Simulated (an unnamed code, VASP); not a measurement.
# Cross-check of NiTe between VASP and the unnamed code, part 2 of 2

Wanted: the spread between two codes on one cell, functional and k mesh.

VASP 6.6.1 and the unnamed code.

So far: The starting structure; VASP: single point, PBEsol.

### 3. The unnamed code: single point, PBEsol

Level of this step: the unnamed code beside VASP: Kohn-Sham DFT, plane waves, PBEsol (unnamed code).

The unnamed code runs on its default PAW (the set named soft_2) files.

The same cell, functional, mesh and smearing now go to the unnamed code, which takes its cutoff from its data sets.

Input file input.yaml:

```yaml
crystal:
  lattice:
    - [3.98, 0.0, 0.0]
    - [-1.99, 3.4467811071, 0.0]
    - [0.0, 0.0, 5.38]
  atoms:
    - { symbol: Te, position: [0.6666666667, 0.3333333333, 0.75] }
    - { symbol: Te, position: [0.3333333333, 0.6666666667, 0.25] }
    - { symbol: Ni, position: [0.0, 0.0, 0.5], spin: 1.0 }
    - { symbol: Ni, position: [0.0, 0.0, 0.0], spin: 1.0 }
hamiltonian:
  xc: pbesol
  pseudopotentials: { kind: paw }
magnetization:
  spin_polarized: true
kpoints:
  mp_grid: { grid: [6, 6, 4] }
scf:
  occupations: { method: gaussian, width: 0.05 }
  n_extra_bands: 8
output:
  forces: true
  stress: true
  eigenvalues: true
  write_density: true
  write_potential: true
  elf: true
  volumetric_format: npy
```

The run is started by

```console
dft run input.yaml --threads 2 --pin off --max-ram 4608MiB --backend cpu --events-out ev --progress --plain --runs-dir out
```

Numbers of over 12 decimals in the logs are rounded to 6 here.

The program printed:

```text
scf.n_extra_bands = 8 over 34 filled bands (N_el = 68.0): the run solves 42 bands
Engine: dft, aarch64-unknown-linux-gnu
Pseudopotentials: kind: paw
Pseudopotential: Te, paw, valence charge 16, recommended cutoff 420 eV (normal), Te.paw
Pseudopotential: Ni, paw, valence charge 18, recommended cutoff 420 eV (normal), Ni.paw
Functional definition: PBEsol
  exchange = pbesol_x
  correlation = pbesol_c
Crystal: 4 atoms, lattice volume = 73.804 Å³
Basis set: ecut = 420 eV, 1445 PW (Γ), exchange–correlation on 54×54×72 points (8 copies of the dense FFT grid, shifted against one another)
Bands: 42, of which v1, the nominal top of the filled ones, is band 34 counted from 1 (33 counted from 0)
Symmetry: 24 space group operations
Space group: P63/mmc (ITA 194), of the structure as read, at distance tolerance 4.2e-5 Å
Magnetic group: BNS 194.263 (UNI 1493), of the structure as read, at distance tolerance 4.2e-5 Å
k-points: 21 of 144
Non-local potential: Te, projectors of the file, l = 0: 2, l = 1: 2, l = 2: 2, l = 3: 2
Non-local potential: Ni, projectors of the file, l = 0: 3, l = 1: 2, l = 2: 3, l = 3: 1
PAW form: soft (Blöchl's): semilocal exchange-correlation on the pseudo side does not see the compensation charge
PAW frozen core: Te, regenerated for the run's functional, and the local potential with it (the file was generated under x = pbe(κ = 0.804, μ = 0.219515), c = pbe(β = 0.066725))
PAW frozen core: Ni, regenerated for the run's functional, and the local potential with it (the file was generated under x = pbe(κ = 0.804, μ = 0.219515), c = pbe(β = 0.066725))
PAW one-centre angular grid: Te, 590 points (default); XC on 64 Gauss nodes
PAW one-centre angular grid: Ni, 590 points (default); XC on 64 Gauss nodes
Initial density: superposition of atomic densities (chi_scale 0.1, normalization cell)
Starting moments: Σ|m| = 2 μB on 2 of 4 sites
Initial wavefunctions: pseudopotential atomic-orbital guess
Functional: x = pbesol(κ = 0.804, μ = 0.123457), c = pbesol(β = 0.046)
SCF iter   1: F=—  HF=-25409.722344 eV  |F-HF|=—  |Δ(HF+E_count)|=         —  Δρ=8.14e-2 (↑4.03e-2 ↓8.14e-2)  dr2=2.39e0  dr2_m=2.34e0  M=0.433 μB ∫|m|=0.466 μB  β_m=0.30  ethr=3.10e-3  ⟨swp⟩=6.5  Hψ=6543  notcnv=0  defer=9
Mixer restart at iter 1: flushing history
preconditioner: auto → Kerker (q_TF=auto, 2.691 Å⁻¹)  [metal: Δε(μ)=0.003 eV  Ē_g=8.094 eV  σ=0.050 eV  W_gap=0.04  n_scr=22 (ndim 8)  ℏωp=24.5 eV  f_vac=0.000  D(μ)=5.27/eV (n_scr^D=54)]
spin=Collinear: Kerker preconditioning applied to the charge; magnetization (m = ρ↑ − ρ↓) channel mixes plain (no charge-response kernel on spin).
SCF iter   2: F=—  HF=-25411.653991 eV  |F-HF|=—  |Δ(HF+E_count)|=    1.93e0  Δρ=6.21e-2 (↑3.46e-2 ↓6.21e-2)  dr2=1.64e0  dr2_m=1.47e0  M=0.314 μB ∫|m|=0.340 μB  β_m=0.61  ethr=3.10e-3  ⟨swp⟩=2.0  Hψ=2328  notcnv=0  defer=126
SCF iter   3: F=—  HF=-25414.004405 eV  |F-HF|=—  |Δ(HF+E_count)|=    2.35e0  Δρ=2.07e-2 (↑2.07e-2 ↓2.05e-2)  dr2=1.35e0  dr2_m=3.20e-4  M=0.075 μB ∫|m|=0.075 μB  β_m=0.57  ethr=2.42e-3  ⟨swp⟩=2.9  Hψ=2735  notcnv=0  defer=126
SCF iter   4: F=—  HF=-25413.612286 eV  |F-HF|=—  |Δ(HF+E_count)|=   3.92e-1  Δρ=1.40e-2 (↑7.54e-3 ↓1.40e-2)  dr2=1.27e-1  dr2_m=1.44e-2  M=-0.027 μB ∫|m|=0.029 μB  β_m=0.65  ethr=1.98e-3  ⟨swp⟩=2.4  Hψ=2739  notcnv=0  defer=120
SCF iter   5: F=—  HF=-25413.755106 eV  |F-HF|=—  |Δ(HF+E_count)|=   1.43e-1  Δρ=5.74e-3 (↑5.74e-3 ↓5.54e-3)  dr2=4.64e-2  dr2_m=4.11e-5  M=0.017 μB ∫|m|=0.018 μB  β_m=0.83  ethr=1.87e-4  ⟨swp⟩=2.2  Hψ=3549  notcnv=0  defer=120
SCF iter   6: F=—  HF=-25413.781207 eV  |F-HF|=—  |Δ(HF+E_count)|=   2.61e-2  Δρ=3.82e-3 (↑3.45e-3 ↓3.82e-3)  dr2=2.53e-2  dr2_m=4.18e-5  M=0.013 μB ∫|m|=0.013 μB  β_m=0.90  ethr=6.82e-5  ⟨swp⟩=2.0  Hψ=2354  notcnv=0  defer=120
SCF iter   7: F=—  HF=-25413.781916 eV  |F-HF|=—  |Δ(HF+E_count)|=   7.09e-4  Δρ=3.25e-4 (↑2.71e-4 ↓3.25e-4)  dr2=3.63e-4  dr2_m=6.15e-6  M=0.012 μB ∫|m|=0.012 μB  β_m=0.95  ethr=3.72e-5  ⟨swp⟩=2.0  Hψ=2410  notcnv=0  defer=120
SCF iter   8: F=—  HF=-25413.781960 eV  |F-HF|=—  |Δ(HF+E_count)|=   4.34e-5  Δρ=3.35e-4 (↑1.55e-4 ↓3.35e-4)  dr2=1.52e-4  dr2_m=7.46e-6  M=0.007 μB ∫|m|=0.007 μB  β_m=0.97  ethr=5.34e-7  ⟨swp⟩=2.4  Hψ=2760  notcnv=0  defer=120
SCF iter   9: F=—  HF=-25413.781957 eV  |F-HF|=—  |Δ(HF+E_count)|=   2.34e-6  Δρ=1.66e-4 (↑1.66e-4 ↓1.01e-4)  dr2=4.11e-5  dr2_m=8.59e-7  M=0.002 μB ∫|m|=0.002 μB  β_m=0.99  ethr=2.24e-7  ⟨swp⟩=2.0  Hψ=2338  notcnv=0  defer=120
SCF iter  10: F=—  HF=-25413.781956 eV  |F-HF|=—  |Δ(HF+E_count)|=   1.75e-6  Δρ=5.27e-5 (↑5.27e-5 ↓1.39e-5)  dr2=2.23e-6  dr2_m=3.29e-7  M=0.001 μB ∫|m|=0.001 μB  β_m=0.99  ethr=6.05e-8  ⟨swp⟩=1.8  Hψ=1943  notcnv=0  defer=120
SCF iter  11: F=—  HF=-25413.781955 eV  |F-HF|=—  |Δ(HF+E_count)|=   1.88e-7  Δρ=8.73e-6 (↑8.19e-6 ↓8.73e-6)  dr2=1.19e-8  dr2_m=4.53e-8  M=0.000 μB ∫|m|=0.000 μB  β_m=1.00  ethr=3.27e-9  ⟨swp⟩=2.0  Hψ=2238  notcnv=0  defer=120
SCF iter  12: F=—  HF=-25413.781955 eV  |F-HF|=—  |Δ(HF+E_count)|=  6.66e-10  Δρ=4.74e-6 (↑4.74e-6 ↓1.06e-6)  dr2=1.60e-8  dr2_m=3.84e-9  M=0.000 μB ∫|m|=0.000 μB  β_m=1.00  ethr=1.76e-11  ⟨swp⟩=2.4  Hψ=3186  notcnv=0  defer=120
SCF iter  13: F=—  HF=-25413.781955 eV  |F-HF|=—  |Δ(HF+E_count)|=   1.79e-9  Δρ=1.60e-6 (↑1.60e-6 ↓3.81e-7)  dr2=2.05e-9  dr2_m=3.26e-10  M=0.000 μB ∫|m|=0.000 μB  β_m=1.00  ethr=1.76e-11  ⟨swp⟩=2.0  Hψ=2098  notcnv=0  defer=120
SCF iter  14: F=-25413.781955 eV  HF=-25413.781955 eV  |F-HF|=2.49e-9  |Δ(HF+E_count)|=  9.46e-11  Δρ=1.10e-6 (↑1.07e-6 ↓1.10e-6)  dr2=2.66e-9  dr2_m=5.48e-13  M=-0.000 μB ∫|m|=0.000 μB  ethr=3.02e-12  ⟨swp⟩=11.6  Hψ=12001  notcnv=0
SCF 1 converged in 14 iterations: F = -25413.781955 eV  dr2 = 2.66e-9
  greatest PAW one-centre occupation: 1.001 electrons in one spin orbital (limit 2), on the Ni atom at site 3 (counted from 0), in its partial waves of l = 1
WARN: the starting moments were not kept: the SCF closed with an absolute magnetisation of 2.2e-6 μB, where they sum to 2 μB in size (2 sites). That is at most 0.1 of that sum. Measured as dr2_m measures the in/out step, that magnetisation stands 1.8e-12 eV from none, at or under the dr2_threshold of 1.0e-7 eV: it is no larger than a step whose dr2_m would equal this threshold. The system may hold no moment; this SCF [...]
SCF converged after 14 iterations
Magnetization: -0.0000 μB (34.0000 up, 34.0000 down)
Absolute magnetization: 0.0000 μB (∫|ρ↑−ρ↓|, with the PAW one-centre terms)
Spin contamination: 0.0000 ħ² per cell (⟨S²⟩ above its minimum at these occupations)
Per-site moments (μB) at R_I (Å): [(-3.074227078677678e-7, 1.098301), (-3.0742270786529313e-7, 1.098301), (-5.9267953587347e-7, 1.098301), (-5.926795362107579e-7, 1.098301)]
Free energy (F): -25413.781955 eV
Harris-Foulkes:  -25413.781955 eV  (|F-HF|=2.49e-9)
Internal energy: -25413.775619 eV  (E = F + TS)
E sigma→0 (E₀):  -25413.778787 eV
Entropy (-TS):   -0.006336 eV (-1.584 meV/atom)
Fermi energy:    14.449358 eV
--- Per-component energies (eV) ---
  E_band       = -1060.319062
  E_kinetic    = 933.645945
  E_local      = -10368.830510  (includes V_loc(G=0)·N_el)
  E_nonlocal   = 671.880387
  E_hartree    = 4981.364980
  E_xc         = -415.908324
  E_vxc        = -427.397265  (∫ρ·V_xc dr)
  E_paw        = -12373.059140  (= ΣΔE_a)
  E_vpaw       = -1832.342420  (= ΣTr[D̂ρ^β])
  E_aug_tail   = 0.000724  (compensation charges beyond the density's cutoff)
  E_ewald      = -8844.013889
  E_core_change = 1.144208  (= ΣΔE_core)
  E_smearing   = -0.006336  (= −TS)
  E_closure    = -0.000000  (closes the sum)
  Σ components = -25413.781955   (vs F -25413.781955, Δ=0.00e0)
--- Forces (eV/Å), atoms counted from 1 ---
  atom   1  Te    -0.00000000    -0.00000000     0.00000000
  atom   2  Te     0.00000000     0.00000000     0.00000000
  atom   3  Ni    -0.00000000     0.00000000     0.00000000
  atom   4  Ni     0.00000000     0.00000000    -0.00000000
  max |Σ_I F_I| component: 5.78e-19 eV/Å
--- Stress (GPa, compression-positive) ---
       -3.326704       0.000000       0.000000
        0.000000      -3.326704       0.000000
        0.000000       0.000000      -6.541478
  P = ⅓ Tr σ = -4.3983 GPa (-43.983 kbar)
--- Band table (eV; the first three rows and the last of 42) ---
  k-point 0 ↑: bands = [... 30 lower, 13.5325, 13.5325, 14.2356, 15.7644, 15.8544, 15.8544, 16.6839, 17.9508, ... 4 higher]
  k-point 1 ↑: bands = [... 30 lower, 13.8037, 14.3136, 14.3616, 14.3616, 15.7366, 15.7366, 17.2992, 18.6455, ... 4 higher]
  k-point 2 ↑: bands = [... 30 lower, 13.2073, 13.2073, 15.2627, 15.2627, 15.2627, 15.2627, 18.5302, 18.5302, ... 4 higher]
  k-point 20 ↓: bands = [... 30 lower, 13.0567, 13.0567, 13.2077, 13.2077, 16.5423, 16.5423, 19.9246, 19.9246, ... 4 higher]
```

Wall time 7.2 s (2 threads of Arm Neoverse V1, shared host); peak memory 0.44 GiB; 14 s of CPU time.

The run ends at a pressure of -4.40 GPa.

### 4. Differences

Known differences besides the PAW data sets themselves: the data sets hold 68 valence electrons in the unnamed code (default PAW (the set named soft_2) files) and 32 in VASP; the cutoff is 420 eV in the unnamed code and 400 eV in VASP; the unnamed code makes its cores anew for this functional, VASP keeps those of its PBE data sets. Total energies have different zeros and are not compared.

Both answers:

| quantity | unnamed code | VASP | difference |
| --- | --- | --- | --- |
| pressure (GPa) | -4.40 | -4.21 | -0.19 |

The unnamed code's pressure holds a Pulay correction of 0.04 GPa; VASP's holds none.

### 5. Further runs

An all-electron run, which needs no data sets, serves as referee.

| run | difference in pressure (GPa) |
| --- | --- |
| as above | -0.19 |
| unnamed code's all-electron LAPW method | -0.19 |

The further unnamed-code run took 44 s on 2 threads of Arm Neoverse V1, shared host.

### 6. Outcome

* difference in pressure (single point, PBEsol): -0.19 GPa

The difference in pressure is -0.19 GPa (single point, PBEsol), within the 1 GPa picked in this series as the mark of a large difference. For single point, PBEsol: no further run halves the difference in pressure; only the unnamed code's side was varied. The all-electron run, which needs no data set, lies 0.19 GPa from VASP and 0.0035 GPa from the unnamed code's PAW result, so it sides with the unnamed code. Differences of this kind measure data sets and numerical settings, not the functional's error against experiment.

[Lines on the potential files, build, host, timing and source positions are cut from VASP's logs without a mark.]

[Logs are printed without paths, hosts, clocks, repeated set-up lines and the standing remarks that a program may print on its own settings, such as how far it seeks lower states.]

[Hosts, paths, dates, database ids (printed as entryN), source tags and the programs' standing remarks are cut or masked in the printed files.]
